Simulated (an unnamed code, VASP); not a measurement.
## Be2C in two plane-wave programs

Wanted: the spread between two codes on one cell, functional and k mesh. The cell is taken from a series of runs on this material, whose earlier steps may have relaxed, scaled, displaced or heated it; both programs get it as it stands.

Method: plane waves, with VASP 6.6.1 beside it; PBE, spin-orbit coupling, in the unnamed code.

### 1. Set-up

Symmetry: Fm-3m, No. 225, cubic system. Conventional cell: a = 4.330 Å, b = 4.330 Å, c = 4.330 Å, α = 90.00°, β = 90.00°, γ = 90.00°. C has 8 Be at 1.87 Å nearest. Nearest to Be lie 4 C at 1.87 Å. Farther neighbours are not listed.

### 2. VASP: single point, PBE, spin-orbit coupling

A single point takes one fixed geometry, so differences don't come from the geometry; what else differs is listed under the comparison.

Lines of VASP's logs that name or quote its potential files are left out.

INCAR reads:

```
PREC     = Accurate       # precision mode
ENCUT    = 520            # plane-wave cutoff, eV
EDIFF    = 1E-7           # SCF threshold, eV
ISMEAR   = -1             # smearing method
SIGMA    = 0.05           # smearing width, eV
LREAL    = False          # projectors in reciprocal space
LASPH    = True           # aspherical terms in the spheres
NELM     = 150            # most SCF steps
ALGO     = Normal         # electronic algorithm
ISIF     = 2              # what is computed and relaxed
LWAVE    = False          # write WAVECAR
LCHARG   = False          # write CHGCAR
MAGMOM   = 0 0 0 0 0 0 0 0 0 # initial moments
LORBIT   = 11             # projections on sites
LSORBIT  = True           # spin-orbit coupling
GGA_COMPAT= False        
LORBMOM  = True         
GGA      = PE             # functional
NBANDS   = 21             # bands
```

POSCAR reads:

```
Be2C
1.0
    0.0000000000      2.1650000000      2.1650000000
    2.1650000000      0.0000000000      2.1650000000
    2.1650000000      2.1650000000      0.0000000000
C Be
1 2
Direct
    0.0000000000      0.0000000000      0.0000000000
    0.7500000000      0.7500000000      0.7500000000
    0.2500000000      0.2500000000      0.2500000000
```

KPOINTS reads:

```
regular mesh
0
Gamma
  14 14 14
```

PAW data sets: C and Be (PBE family, release 64).

Run with:

```bash
mpirun -np 1 vasp_ncl > vasp.out
```

Numbers of over 12 decimals in the logs are rounded to 6 here.

Output:

```text
[banner, memory and clock lines left out]
POSCAR found type information on POSCAR C Be
 POSCAR found :  2 types and       3 ions
 LDA part: xc-table for (Slater+PW92), standard interpolation
 POSCAR, INCAR and KPOINTS ok, starting setup
 FFT: planning ... GRIDC
 FFT: planning ... GRID_SOFT
 FFT: planning ... GRID
 WAVECAR not read
 entering main loop
N       E                     dE             d eps       ncg     rms          rms(c)
DAV:   1     0.927239807998E+01    0.92724E+01   -0.34488E+03  4368   0.699E+02
DAV:   2    -0.172942213113E+02   -0.26567E+02   -0.24170E+02  5807   0.151E+02
DAV:   3    -0.185483015726E+02   -0.12541E+01   -0.12383E+01  5922   0.254E+01
DAV:   4    -0.185604185636E+02   -0.12117E-01   -0.12104E-01  5191   0.300E+00
DAV:   5    -0.185605021951E+02   -0.83631E-04   -0.83629E-04  5664   0.225E-01    0.534E+00
DAV:   6    -0.175065463361E+02    0.10540E+01   -0.89394E-01  5035   0.872E+00    0.204E+00
DAV:   7    -0.174657328559E+02    0.40813E-01   -0.26728E-01  5652   0.402E+00    0.132E+00
DAV:   8    -0.174595454099E+02    0.61874E-02   -0.21565E-02  5188   0.180E+00    0.626E-01
DAV:   9    -0.174558610190E+02    0.36844E-02   -0.25286E-03  5219   0.554E-01    0.167E-01
DAV:  10    -0.174558209672E+02    0.40052E-04   -0.94396E-04  5853   0.231E-01    0.245E-02
DAV:  11    -0.174558226473E+02   -0.16801E-05   -0.13813E-05  5055   0.328E-02    0.501E-03
DAV:  12    -0.174558236747E+02   -0.10275E-05   -0.48122E-07  5467   0.901E-03    0.535E-03
DAV:  13    -0.174558234008E+02    0.27394E-06   -0.81116E-08  5012   0.311E-03    0.244E-03
DAV:  14    -0.174558232330E+02    0.16776E-06   -0.25605E-07  5780   0.423E-03    0.625E-04
DAV:  15    -0.174558232153E+02    0.17671E-07   -0.13909E-08  2619   0.996E-04
   1 F= -.17455823E+02 E0= -.17455823E+02  d E =-.354688E-07  mag=    -0.0000    -0.0000    -0.0000
```

Parts of OUTCAR (step 2):

```text
 ion  position               nearest neighbor table
   1  0.000  0.000  0.000-   2 1.87   2 1.87   2 1.87   2 1.87   3 1.87   3 1.87   3 1.87   3 1.87

   2  0.750  0.750  0.750-   1 1.87   1 1.87   1 1.87   1 1.87   3 2.17   3 2.17   3 2.17   3 2.17
                             3 2.17   3 2.17
   3  0.250  0.250  0.250-   1 1.87   1 1.87   1 1.87   1 1.87   2 2.17   2 2.17   2 2.17   2 2.17
                             2 2.17   2 2.17

The overall configuration has the point symmetry O_h .

----------------------------------------------------------------------------------------

  volume of cell :      20.2957

  direct lattice vectors                    reciprocal lattice vectors
     0.000000000  2.165000000  2.165000000    -0.230946882  0.230946882  0.230946882
     2.165000000  0.000000000  2.165000000     0.230946882 -0.230946882  0.230946882
     2.165000000  2.165000000  0.000000000     0.230946882  0.230946882 -0.230946882

 Following reciprocal coordinates:
            Coordinates               Weight
  0.000000  0.000000  0.000000      1.000000
  0.071429  0.000000  0.000000      8.000000
  0.142857  0.000000  0.000000      8.000000
  0.214286  0.000000  0.000000      8.000000
  0.285714  0.000000  0.000000      8.000000
  0.357143  0.000000  0.000000      8.000000
  0.428571  0.000000  0.000000      8.000000
  0.500000  0.000000  0.000000      4.000000
  0.071429  0.071429  0.000000      6.000000
  0.142857  0.071429  0.000000     24.000000
[...]
5       6.1415      1.00000
      6       6.1415      1.00000
      7       6.4287      1.00000
      8       6.4287      1.00000
      9      12.1347      0.00000
     10      12.1347      0.00000
     11      13.8472      0.00000
     12      13.8472      0.00000
     13      13.8484      0.00000
     14      13.8484      0.00000
     15      14.2842      0.00000
     16      14.2842      0.00000
     17      18.2597      0.00000
     18      18.2597      0.00000
     19      22.0696      0.00000
     20      22.0702      0.00000

 k-point    23 :       0.2143    0.1429    0.0000
  band No.  band energies     occupation
      1      -6.5893      1.00000
      2      -6.5893      1.00000
      3       4.8243      1.00000
      4       4.8243      1.00000
      5       5.6352      1.00000
      6       5.6352      1.00000
      7       6.3243      1.00000
      8       6.3243      1.00000
      9      12.4361      0.00000
     10      12.4361      0.00000
     11      13.7513      0.00000
     12      13.7513      0.00000
     13      14.5342      0.00000
     14      14.5342      0.00000
     15      14.5983      0.00000
     16      14.5983      0.00000
     17      18.5006      0.00000
     18      18.5006      0.00000
     19      22.0322      0.00000
     20      22.0322      0.00000

 k-point    24 :       0.2857    0.1429    0.0000
  band No.  band energies     occupation
      1      -6.1483      1.00000
      2      -6.1483      1.00000
      3       3.2648      1.00000
      4       3.2648      1.00000
      5       5.2561      1.00000
      6       5.2561      1.00000
      7       6.0557      1.00000
      8       6.0557      1.00000
      9      12.6325      0.00000
     10      12.6325      0.00000
     11      13.8914      0.00000
     12      13.8914      0.00000
     13      14.9228      0.00000
     14      14.9228      0.00000
     15      15.1544      0.00000
     16      15.1544      0.00000
     17      19.0488      0.00000
     18      19.0488      0.00000
     19      21.9141      0.00000
     20      21.9141      0.00000

 [... further k-points ...]

 [bands above 20 left out]

------------------------ aborting loop because EDIFF is reached ----------------------------------------

  FORCE on cell =-STRESS in cart. coord.  units (eV):
  Direction    XX          YY          ZZ          XY          YZ          ZX
  --------------------------------------------------------------------------------------
  augment    -0.72081    -0.72081    -0.72081    -0.00000    -0.00000    -0.00000
  -------------------------------------------------------------------------------------
  Total        0.0220498      0.0220498      0.0220498      0.0000000      0.0000000     -0.0000000
  in kB        1.7406537      1.7406537      1.7406537      0.0000000      0.0000000     -0.0000000
  external PRESSURE =       1.7406537 kB  Pullay stress =       0.0000000 kB

 VOLUME and BASIS-vectors are now :
 -----------------------------------------------------------------------------
  energy-cutoff  :      520.00
  volume of cell :       20.30
      direct lattice vectors                 reciprocal lattice vectors
     0.000000000  2.165000000  2.165000000    -0.230946882  0.230946882  0.230946882
     2.165000000  0.000000000  2.165000000     0.230946882 -0.230946882  0.230946882
     2.165000000  2.165000000  0.000000000     0.230946882  0.230946882 -0.230946882

 POSITION                                       TOTAL-FORCE (eV/Angst)
 -----------------------------------------------------------------------------------
      0.00000      0.00000      0.00000        -0.000000     -0.000000      0.000000
      3.24750      3.24750      3.24750         0.000000      0.000000      0.000000
      1.08250      1.08250      1.08250        -0.000000     -0.000000     -0.000000
 -----------------------------------------------------------------------------------
    total drift:                               -0.000000     -0.000000      0.000000

  FREE ENERGIE OF THE ION-ELECTRON SYSTEM (eV)
  ---------------------------------------------------
  free  energy   TOTEN  =       -17.4558232153 eV

  energy  without entropy=      -17.4558231799  energy(sigma->0) =      -17.45582320

 orbital moment (x)

 # of ion     p       tot
 --------------------------------
  1         0.000   0.000
  2        -0.000  -0.000
  3        -0.000  -0.000
 --------------------------------
           -0.000  -0.000

 orbital moment (y)

 # of ion     p       tot
 --------------------------------
  1         0.000   0.000
  2        -0.000  -0.000
  3         0.000   0.000
 --------------------------------
           -0.000  -0.000

 orbital moment (z)

 # of ion     p       tot
 --------------------------------
  1         0.000   0.000
  2         0.000   0.000
  3         0.000   0.000
 --------------------------------
            0.000   0.000

 Spin-Orbit-Coupling matrix elements

 Ion:    1  E_soc:     -0.0000139
 l=   1
     0.0000000    -0.0000023    -0.0000023
    -0.0000023     0.0000000    -0.0000023
    -0.0000023    -0.0000023     0.0000000
 l=   2
     0.0000000     0.0000000     0.0000000     0.0000000     0.0000000
     0.0000000     0.0000000     0.0000000     0.0000000     0.0000000
     0.0000000     0.0000000     0.0000000     0.0000000     0.0000000
     0.0000000     0.0000000     0.0000000     0.0000000     0.0000000
     0.0000000     0.0000000     0.0000000     0.0000000     0.0000000
 l=   3
     0.0000000     0.0000000     0.0000000     0.0000000     0.0000000     0.0000000     0.0000000
     0.0000000     0.0000000     0.0000000     0.0000000     0.0000000     0.0000000     0.0000000
     0.0000000     0.0000000     0.0000000     0.0000000     0.0000000     0.0000000     0.0000000
     0.0000000     0.0000000     0.0000000     0.0000000     0.0000000     0.0000000     0.0000000
     0.0000000     0.0000000     0.0000000     0.0000000     0.0000000     0.0000000     0.0000000
     0.0000000     0.0000000     0.0000000     0.0000000     0.0000000     0.0000000     0.0000000
     0.0000000     0.0000000     0.0000000     0.0000000     0.0000000     0.0000000     0.0000000

 Ion:    2  E_soc:     -0.0000004
 l=   1
     0.0000000    -0.0000001    -0.0000001
    -0.0000001     0.0000000    -0.0000001
    -0.0000001    -0.0000001     0.0000000
 l=   2
     0.0000000     0.0000000     0.0000000     0.0000000     0.0000000
     0.0000000     0.0000000     0.0000000     0.0000000     0.0000000
     0.0000000     0.0000000     0.0000000     0.0000000     0.0000000
     0.0000000     0.0000000     0.0000000     0.0000000     0.0000000
     0.0000000     0.0000000     0.0000000     0.0000000     0.0000000
 l=   3
     0.0000000     0.0000000     0.0000000     0.0000000     0.0000000     0.0000000     0.0000000
     0.0000000     0.0000000     0.0000000     0.0000000     0.0000000     0.0000000     0.0000000
     0.0000000     0.0000000     0.0000000     0.0000000     0.0000000     0.0000000     0.0000000
     0.0000000     0.0000000     0.0000000     0.0000000     0.0000000     0.0000000     0.0000000
     0.0000000     0.0000000     0.0000000     0.0000000     0.0000000     0.0000000     0.0000000
     0.0000000     0.0000000     0.0000000     0.0000000     0.0000000     0.0000000     0.0000000
     0.0000000     0.0000000     0.0000000     0.0000000     0.0000000     0.0000000     0.0000000

 Ion:    3  E_soc:     -0.0000004
 l=   1
     0.0000000    -0.0000001    -0.0000001
    -0.0000001     0.0000000    -0.0000001
    -0.0000001    -0.0000001     0.0000000
 l=   2
     0.0000000     0.0000000     0.0000000     0.0000000     0.0000000
     0.0000000     0.0000000     0.0000000     0.0000000     0.0000000
     0.0000000     0.0000000     0.0000000     0.0000000     0.0000000
     0.0000000     0.0000000     0.0000000     0.0000000     0.0000000
     0.0000000     0.0000000     0.0000000     0.0000000     0.0000000
 l=   3
     0.0000000     0.0000000     0.0000000     0.0000000     0.0000000     0.0000000     0.0000000
     0.0000000     0.0000000     0.0000000     0.0000000     0.0000000     0.0000000     0.0000000
     0.0000000     0.0000000     0.0000000     0.0000000     0.0000000     0.0000000     0.0000000
     0.0000000     0.0000000     0.0000000     0.0000000     0.0000000     0.0000000     0.0000000
     0.0000000     0.0000000     0.0000000     0.0000000     0.0000000     0.0000000     0.0000000
     0.0000000     0.0000000     0.0000000     0.0000000     0.0000000     0.0000000     0.0000000
     0.0000000     0.0000000     0.0000000     0.0000000     0.0000000     0.0000000     0.0000000

 total charge
# of ion       s       p       d       tot
------------------------------------------
    1        0.805   1.696   0.000   2.501
    2        0.427   0.839   0.000   1.265
    3        0.427   0.839   0.000   1.265
--------------------------------------------------
tot          1.659   3.373   0.000   5.031

 magnetization (x)
# of ion       s       p       d       tot
------------------------------------------
    1       -0.000   0.000   0.000   0.000
    2        0.000  -0.000   0.000   0.000
    3        0.000  -0.000   0.000   0.000
--------------------------------------------------
tot          0.000  -0.000   0.000   0.000

 magnetization (y)
# of ion       s       p       d       tot
------------------------------------------
    1        0.000  -0.000   0.000  -0.000
    2        0.000   0.000   0.000   0.000
    3        0.000   0.000   0.000   0.000
--------------------------------------------------
tot          0.000  -0.000   0.000  -0.000

 magnetization (z)
# of ion       s       p       d       tot
------------------------------------------
    1        0.000   0.000   0.000   0.000
    2        0.000   0.000   0.000   0.000
    3        0.000   0.000   0.000   0.000
--------------------------------------------------
tot          0.000   0.000   0.000   0.000
```

The run ends at a pressure of 0.17 GPa.

(Continued in part 2 of 2.)

[Lines on the potential files, build, host, timing and source positions are cut from VASP's logs without a mark.]

[Logs are printed without paths, hosts, clocks, repeated set-up lines and the standing remarks that a program may print on its own settings, such as how far it seeks lower states.]

[Hosts, paths, dates, database ids (printed as entryN), source tags and the programs' standing remarks are cut or masked in the printed files.]

[VASP runs that did not converge can be left out without a line of their own.]
